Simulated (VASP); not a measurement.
TaMoW, 3 atoms in the cell. Symmetry: Fmm2, No. 42, orthorhombic system. The conventional cell has a = 3.204 Å, b = 4.572 Å, c = 13.494 Å, α = 90.00°, β = 90.00°, γ = 90.00°. Around Ta (site symmetry mm2) lie 2 Mo at 2.78 Å and 4 Ta at 2.79 Å and 2 W at 2.80 Å. Mo (site symmetry mm2) is surrounded by 2 W at 2.70 Å and 2 Ta at 2.78 Å and 4 Mo at 2.79 Å. W (site symmetry mm2) is surrounded by 2 Mo at 2.70 Å and 4 W at 2.79 Å and 2 Ta at 2.80 Å. The cell comes from a database or a generator and needn't be the stable form of this composition.

```yaml
Program: VASP 6.6.1
Task: single point
Functional: PBE
Potentials_or_basis: VASP PAW PBE potentials, release 64 (Ta_pv, Mo_sv, W_sv)
Cutoff: 520 eV
k_mesh: 8 × 8 × 8
Occupations: gaussian, width 0.1 eV
Spin: no spin polarisation
Dipole_correction: no
Further_INCAR_settings: ALGO = Fast; EDIFF = 1e-06; NBANDS = 26
```

Potentials or basis: VASP PAW PBE potentials, release 64 (Ta_pv, Mo_sv, W_sv).

The run is started by

```sh
$ cat potpaw_PBE.64/Ta_pv/POTCAR potpaw_PBE.64/Mo_sv/POTCAR potpaw_PBE.64/W_sv/POTCAR > POTCAR
$ mpirun -np 1 vasp_std > vasp.out
```

Hardware: 1 thread of Intel(R) Xeon(R) 6975P-C (Granite Rapids), on a shared host.

Q: How long does it take, and how much memory?

A: It took 3.4 min on 1 thread of Intel(R) Xeon(R) 6975P-C (Granite Rapids), with other jobs on the host, peak memory 0.34 GiB. Counts: scf iterations 15, k points 95.
